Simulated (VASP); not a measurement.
# TiOs (Pm-3m) in VASP: a series of runs

The runs below take TiOs through single point, with PBEsol.

All numbers are computed with VASP 6.6.1; they aren't measurements. Logs are shortened: lines on timing, memory, paths and dates and some standing lists are left out, and cuts for length are marked.

## (1) The crystal as given

Symmetry: Pm-3m, No. 221, cubic system. Conventional cell: a = 3.080 Å, b = 3.080 Å, c = 3.080 Å, α = 90.00°, β = 90.00°, γ = 90.00°. Around Ti (site symmetry m-3m) lie 8 Os at 2.67 Å. Around Os (site symmetry m-3m) lie 8 Ti at 2.67 Å.

## (2) Single point, PBEsol

Contents of INCAR:

```
SYSTEM = TiOs
  PREC = Accurate
  ENCUT = 520
  EDIFF = 1E-7
  ISMEAR = 0
  SIGMA = 0.15
  LREAL = .False.
  LASPH = .True.
  NELM = 60
  ALGO = Normal
  ISIF = 2
  LWAVE = .False.
  LCHARG = .True.
  GGA = PS
  LELF = .True.
  LVHAR = .True.
  NBANDS = 17
```

Contents of KPOINTS:

```
regular mesh
0
Gamma
  18 18 18
  0 0 0
```

Contents of POSCAR:

```
TiOs
1.0
    3.0800000000      0.0000000000      0.0000000000
    0.0000000000      3.0800000000      0.0000000000
    0.0000000000      0.0000000000      3.0800000000
Ti Os
1 1
Direct
    0.5000000000      0.5000000000      0.5000000000
    0.0000000000      0.0000000000      0.0000000000
```

Potentials or basis: VASP PAW PBE potentials, release 64 (Ti_sv, Os).

Launch:

```console
cat potpaw_PBE.64/Ti_sv/POTCAR potpaw_PBE.64/Os/POTCAR > POTCAR
mpirun -np 1 vasp_std > vasp.out
```

OUTCAR:

```text
SYSTEM = TiOs
   PREC = Accurate
   ENCUT = 520
   EDIFF = 1E-7
   ISMEAR = 0
   LREAL = .False.
   LASPH = .True.
   NELM = 60
   ISIF = 2
   GGA = PS

 ion  position               nearest neighbor table
   1  0.500  0.500  0.500-   2 2.67   2 2.67   2 2.67   2 2.67   2 2.67   2 2.67   2 2.67   2 2.67

   2  0.000  0.000  0.000-   1 2.67   1 2.67   1 2.67   1 2.67   1 2.67   1 2.67   1 2.67   1 2.67

  LATTYP: Found a simple cubic cell.
 ALAT       =     3.0800000000

  Lattice vectors:

 A1 = (   3.0800000000,   0.0000000000,   0.0000000000)
 A2 = (   0.0000000000,   3.0800000000,   0.0000000000)
 A3 = (   0.0000000000,   0.0000000000,   3.0800000000)

Analysis of symmetry for initial positions (statically):
=====================================================================
 Subroutine PRICEL returns:
 Original cell was already a primitive cell.

 Routine SETGRP: Setting up the symmetry group for a
 simple cubic supercell.

 Subroutine GETGRP returns: Found 48 space group operations
 (whereof 48 operations were pure point group operations)
 out of a pool of 48 trial point group operations.

The static configuration has the point symmetry O_h .

Analysis of symmetry for dynamics (positions and initial velocities):
=====================================================================
 Subroutine PRICEL returns:
 Original cell was already a primitive cell.

 Routine SETGRP: Setting up the symmetry group for a
 simple cubic supercell.

 Subroutine GETGRP returns: Found 48 space group operations
 (whereof 48 operations were pure point group operations)
 out of a pool of 48 trial point group operations.

The dynamic configuration has the point symmetry O_h .

 Subroutine INISYM returns: Found 48 space group operations
 (whereof 48 operations are pure point group operations),
 and found     1 'primitive' translations

----------------------------------------------------------------------------------------

                                     Primitive cell

  volume of cell :      29.2181

  direct lattice vectors                    reciprocal lattice vectors
     3.080000000  0.000000000  0.000000000     0.324675325  0.000000000  0.000000000
     0.000000000  3.080000000  0.000000000     0.000000000  0.324675325  0.000000000
     0.000000000  0.000000000  3.080000000     0.000000000  0.000000000  0.324675325

  length of vectors
     3.080000000  3.080000000  3.080000000     0.324675325  0.324675325  0.324675325

  position of ions in fractional coordinates (direct lattice)
     0.500000000  0.500000000  0.500000000
     0.000000000  0.000000000  0.000000000

  ion indices of the primitive-cell ions
   primitive index   ion index
                 1           1
                 2           2

----------------------------------------------------------------------------------------

 KPOINTS: regular mesh

Automatic generation of k-mesh.
 Grid dimensions read from file:
 generate k-points for:   18   18   18

 Generating k-lattice:

  Cartesian coordinates                     Fractional coordinates (reciprocal lattice)
     0.018037518  0.000000000  0.000000000     0.055555556  0.000000000  0.000000000
     0.000000000  0.018037518  0.000000000     0.000000000  0.055555556  0.000000000
     0.000000000  0.000000000  0.018037518     0.000000000  0.000000000  0.055555556

  Length of vectors
     0.018037518  0.018037518  0.018037518

  Shift w.r.t. Gamma in fractional coordinates (k-lattice)
     0.000000000  0.000000000  0.000000000

 Subroutine IBZKPT returns following result:
 ===========================================

 Found    220 irreducible k-points:

 Following reciprocal coordinates:
            Coordinates               Weight
  0.000000  0.000000  0.000000      1.000000
  0.055556  0.000000  0.000000      6.000000
  0.111111  0.000000  0.000000      6.000000
  0.166667  0.000000  0.000000      6.000000
  0.222222  0.000000  0.000000      6.000000
  0.277778  0.000000  0.000000      6.000000
[... 16 lines left out ...]
  0.277778  0.111111  0.000000     24.000000
  0.333333  0.111111  0.000000     24.000000
 [... further k-points ...]
   k-points           NKPTS =    220   k-points in BZ     NKDIM =    220   number of bands    NBANDS=     17
   number of dos      NEDOS =    301   number of ions     NIONS =      2
   total plane-waves  NPLWV =  13824
   dimension x,y,z NGX =    24 NGY =   24 NGZ =   24
   dimension x,y,z NGXF=    48 NGYF=   48 NGZF=   48
   ions per type =               1   1
   NGX,Y,Z   is equivalent  to a cutoff of  12.95, 12.95, 12.95 a.u.
   NGXF,Y,Z  is equivalent  to a cutoff of  25.91, 25.91, 25.91 a.u.
 SYSTEM =  TiOs
   PREC   = accura    normal or accurate (medium, high low for compatibility)
   ISTART =      0    job   : 0-new  1-cont  2-samecut
   ICHARG =      2    charge: 1-file 2-atom 10-const
   ISPIN  =      1    spin polarized calculation?
   LNONCOLLINEAR =      F non collinear calculations
   LSORBIT =      F    spin-orbit coupling
   LASPH  =      T    aspherical Exc in radial PAW
   ENCUT  =  520.0 eV  38.22 Ry    6.18 a.u.   5.73  5.73  5.73*2*pi/ulx,y,z
   NELM   =     60;   NELMIN=  2; NELMDL= -5     # of ELM steps
   EDIFF  = 0.1E-06   stopping-criterion for ELM
   LREAL  =      F    real-space projection
   EDIFFG = 0.1E-05   stopping-criterion for IOM
   NSW    =      0    number of steps for IOM
   IBRION =     -1    ionic relax: 0-MD 1-quasi-New 2-CG
   NFREE  =      0    steps in history (QN), initial steepest desc. (CG)
   ISIF   =      2    stress and relaxation
   ISYM   =      2    0-nonsym 1-usesym 2-fastsym
   POTIM  = 0.5000    time-step for ionic-motion
   TEBEG  =    0.0;   TEEND  =   0.0 temperature during run
   PSTRESS=    0.0 pullay stress
   NELECT =      20.0000    total number of electrons
   NUPDOWN=      -1.0000    fix difference up-down
   EMIN   =  10.00;   EMAX   =-10.00  energy-range for DOS
   EFERMI =   0.00;   METHOD = LEGACY
   ISMEAR =     0;   SIGMA  =   0.15  broadening in eV -4-tet -1-fermi 0-gaus
   EFERMI_NEDOS =   21; number of points for ismear=-14 and -15
   IALGO  =     38    algorithm
   IMIX   =      4    mixing-type and parameters
     AMIX     =   0.40;   BMIX     =  1.00
     AMIX_MAG =   1.60;   BMIX_MAG =  1.00
  volume/ion in A,a.u.               =      14.61        98.59
  Fermi-wavevector in a.u.,A,eV,Ry     =   1.442782  2.726463 28.322167  2.081621
  Thomas-Fermi vector in A             =   2.561264
   LORBIT       =      0    0 simple, 1 ext, 2 COOP (PROOUT), +10 PAW based schemes
   GGA     = PS    functional components
   LHFCALC =     F    Hartree Fock is set to
   AEXX    =    0.0000 exact exchange contribution
   IVDW    =     0    specifies the selected vdW correction
   LEPSILON=     F    determine dielectric tensor
   LRPA    =     F    only Hartree local field effects (RPA)
 non-spin polarized calculation
 Gauss-broadening in eV      SIGMA  =   0.15
  energy-cutoff  :      520.00
  volume of cell :       29.22
 maximum number of plane-waves:       840
 NGX is ok and might be reduce to    24
   NGX = 11   NGY = 11   NGZ = 11

 number of electron      20.0000006 magnetization

 Free energy of the ion-electron system (eV)
  ---------------------------------------------------
  ext. energy  EPLUGINS =         0.00000000
  ---------------------------------------------------
  free energy    TOTEN  =       -22.01854032 eV

  energy without entropy =      -22.01378672  energy(sigma->0) =      -22.01616352

 E-fermi :   9.2637     XC(G=0): -13.2254

 val. band max:        9.2585532074   @ k =   0.5000   0.5000   0.1667
 cond. band min:       9.3251418538   @ k =   0.3889   0.1111   0.0000
 fundamental gap:      0.0665886465
 Fermi energy:         9.2637088248

 k-point     1 :       0.0000    0.0000    0.0000
  band No.  band energies     occupation
      1     -47.5100      2.00000
      2     -23.7510      2.00000
      3     -23.7510      2.00000
      4     -23.7510      2.00000
      5       0.7120      2.00000
      6       3.9760      2.00000
[... 9 lines left out ...]
     16      18.2329      0.00000
     17      18.2329      0.00000

 k-point     2 :       0.0556    0.0000    0.0000
  band No.  band energies     occupation
      1     -47.5092      2.00000
      2     -23.7586      2.00000
      3     -23.7508      2.00000
      4     -23.7508      2.00000
      5       0.7799      2.00000
      6       4.0082      2.00000
[... 9 lines left out ...]
     16      17.9772      0.00000
     17      18.4647      0.00000

 k-point     3 :       0.1111    0.0000    0.0000
  band No.  band energies     occupation
      1     -47.5069      2.00000
      2     -23.7806      2.00000
      3     -23.7503      2.00000
      4     -23.7503      2.00000
      5       0.9801      2.00000
      6       4.1037      2.00000
[... 9 lines left out ...]
     16      17.3042      0.00000
     17      19.0879      0.00000

 k-point     4 :       0.1667    0.0000    0.0000
  band No.  band energies     occupation
      1     -47.5034      2.00000
      2     -23.8140      2.00000
      3     -23.7495      2.00000
      4     -23.7495      2.00000
      5       1.3018      2.00000
      6       4.2597      2.00000
[... 9 lines left out ...]
     16      16.3980      0.00000
     17      19.9701      0.00000

 k-point     5 :       0.2222    0.0000    0.0000
  band No.  band energies     occupation
      1     -47.4991      2.00000
      2     -23.8549      2.00000
      3     -23.7486      2.00000
      4     -23.7486      2.00000
      5       1.7262      2.00000
      6       4.4704      2.00000
[... 9 lines left out ...]
     16      15.4153      0.00000
     17      21.0089      0.00000

 k-point     6 :       0.2778    0.0000    0.0000
  band No.  band energies     occupation
      1     -47.4945      2.00000
      2     -23.8980      2.00000
      3     -23.7476      2.00000
      4     -23.7476      2.00000
      5       2.2240      2.00000
      6       4.7260      2.00000
[... 9 lines left out ...]
     16      14.4747      0.00000
     17      22.1358      0.00000

 k-point     7 :       0.3333    0.0000    0.0000
  band No.  band energies     occupation
      1     -47.4901      2.00000
      2     -23.9383      2.00000
      3     -23.7467      2.00000
      4     -23.7467      2.00000
      5       2.7515      2.00000
      6       5.0089      2.00000
[... 9 lines left out ...]
     16      13.6892      0.00000
     17      23.2944      0.00000

 k-point     8 :       0.3889    0.0000    0.0000
  band No.  band energies     occupation
      1     -47.4866      2.00000
      2     -23.9710      2.00000
      3     -23.7459      2.00000
      4     -23.7459      2.00000
      5       3.2439      2.00000
      6       5.2882      2.00000
[... 9 lines left out ...]
     16      13.1747      0.00000
     17      24.4144      0.00000
[... 203 lines left out ...]
      1     -47.4829      2.00000
      2     -23.9979      2.00000
      3     -23.7513      2.00000
      4     -23.7445      2.00000
      5       3.7845      2.00000
      6       5.6150      2.00000
[... 9 lines left out ...]
     16      12.8982      0.00000
     17      24.4643      0.00000

 k-point    20 :       0.1111    0.1111    0.0000
  band No.  band energies     occupation
      1     -47.5040      2.00000
      2     -23.7843      2.00000
      3     -23.7740      2.00000
      4     -23.7493      2.00000
      5       1.2389      2.00000
      6       4.2551      2.00000
[... 9 lines left out ...]
     16      17.8236      0.00000
     17      18.3790      0.00000

 k-point    21 :       0.1667    0.1111    0.0000
  band No.  band energies     occupation
      1     -47.5006      2.00000
      2     -23.8131      2.00000
      3     -23.7762      2.00000
      4     -23.7483      2.00000
      5       1.5482      2.00000
      6       4.4064      2.00000
[... 9 lines left out ...]
     16      17.0553      0.00000
     17      18.9965      0.00000

 k-point    22 :       0.2222    0.1111    0.0000
  band No.  band energies     occupation
      1     -47.4964      2.00000
      2     -23.8524      2.00000
      3     -23.7748      2.00000
      4     -23.7470      2.00000
      5       1.9537      2.00000
      6       4.6007      2.00000
[... 9 lines left out ...]
     16      16.0283      0.00000
     17      19.8990      0.00000

 k-point    23 :       0.2778    0.1111    0.0000
  band No.  band energies     occupation
      1     -47.4920      2.00000
      2     -23.8943      2.00000
      3     -23.7730      2.00000
      4     -23.7455      2.00000
      5       2.4258      2.00000
      6       4.8309      2.00000
[... 9 lines left out ...]
     16      15.0066      0.00000
     17      20.8419      0.00000

 k-point    24 :       0.3333    0.1111    0.0000
  band No.  band energies     occupation
      1     -47.4878      2.00000
      2     -23.9334      2.00000
      3     -23.7713      2.00000
      4     -23.7442      2.00000
      5       2.9226      2.00000
      6       5.0797      2.00000
[... 9 lines left out ...]
     16      14.0917      0.00000
     17      21.7332      0.00000

 [... further k-points ...]

------------------------ aborting loop because EDIFF is reached ----------------------------------------

  FORCE on cell =-STRESS in cart. coord.  units (eV):
  Direction    XX          YY          ZZ          XY          YZ          ZX
  --------------------------------------------------------------------------------------
  -------------------------------------------------------------------------------------
  Total       -0.8544693     -0.8544693     -0.8544693     -0.0000000     -0.0000000      0.0000000
  in kB      -46.8548883    -46.8548883    -46.8548883     -0.0000000     -0.0000000      0.0000000
  external PRESSURE =     -46.8548883 kB  Pullay stress =       0.0000000 kB

 VOLUME and BASIS-vectors are now :
 -----------------------------------------------------------------------------
  energy-cutoff  :      520.00
  volume of cell :       29.22
      direct lattice vectors                 reciprocal lattice vectors
     3.080000000  0.000000000  0.000000000     0.324675325  0.000000000  0.000000000
     0.000000000  3.080000000  0.000000000     0.000000000  0.324675325  0.000000000
     0.000000000  0.000000000  3.080000000     0.000000000  0.000000000  0.324675325

 POSITION                                       TOTAL-FORCE (eV/Angst)
 -----------------------------------------------------------------------------------
      1.54000      1.54000      1.54000         0.000000      0.000000      0.000000
      0.00000      0.00000      0.00000         0.000000      0.000000      0.000000
 -----------------------------------------------------------------------------------
    total drift:                                0.000000      0.000000     -0.000000

  FREE ENERGIE OF THE ION-ELECTRON SYSTEM (eV)
  ---------------------------------------------------
  free  energy   TOTEN  =       -22.0185403206 eV

  energy  without entropy=      -22.0137867154  energy(sigma->0) =      -22.01616352
```

Wall time 52 s (1 thread of AMD EPYC 9R45 (Zen 5), shared host); peak memory 0.21 GiB.

What came out:

```
Free energy            : -22.0185 eV
Pressure               : -4.7 GPa
Band gap on the k mesh : none (metal or under the smearing width)
```

Caveat: the PAW data sets were made with another functional, which shifts forces and pressure a little.

## (3) Single point, PBEsol

Contents of INCAR:

```
  ALGO = Normal
  EDIFF = 1E-6
  ENCUT = 520
  GGA = PS
  ISIF = 2
  ISMEAR = 0
  LASPH = T
  LCHARG = F
  LREAL = F
  LWAVE = F
  NBANDS = 17
  NELM = 80
  PREC = Accurate
  SIGMA = 0.15
```

Contents of KPOINTS:

```
k-points
0
Gamma
  16 16 16
```

POSCAR is that of step 2.

Potentials or basis: VASP PAW PBE potentials, release 64 (Ti_sv, Os).

Launch:

```console
cat potpaw_PBE.64/Ti_sv/POTCAR potpaw_PBE.64/Os/POTCAR > POTCAR
mpirun -np 1 vasp_std > vasp.out
```

Wall time 34 s (1 thread of AMD EPYC 9R45 (Zen 5), shared host); peak memory 0.18 GiB.

Results (log left out):

- Free energy: -22.0184 eV
- Pressure: -4.7 GPa
- Band gap on the k mesh: none (metal or under the smearing width)

Levels at points of the mesh, in eV from the Fermi level:
| k point | band 6 | band 7 | band 8 | band 9 | band 10 | band 11 | band 12 | band 13 | band 14 | band 15 |
| --- | --- | --- | --- | --- | --- | --- | --- | --- | --- | --- |
| (0.00, 0.00, 0.00) | -5.29 | -5.29 | -1.34 | -1.34 | -1.34 | 1.83 | 1.83 | 3.67 | 3.67 | 3.67 |
| (0.50, 0.00, 0.00) | -3.67 | -3.43 | -1.65 | -1.65 | -0.89 | -0.11 | 0.65 | 0.65 | 1.94 | 1.95 |
| (0.50, 0.50, 0.00) | -5.34 | -3.18 | -3.18 | 0.90 | 0.90 | 1.10 | 1.19 | 2.14 | 2.91 | 4.23 |
| (0.50, 0.50, 0.50) | -3.68 | -3.68 | -1.57 | -1.57 | -1.57 | 1.31 | 1.31 | 2.99 | 2.99 | 6.65 |

Caveat: the PAW data sets were made with another functional, which shifts forces and pressure a little. The run has no spin-orbit coupling, so splittings on Os are missing.
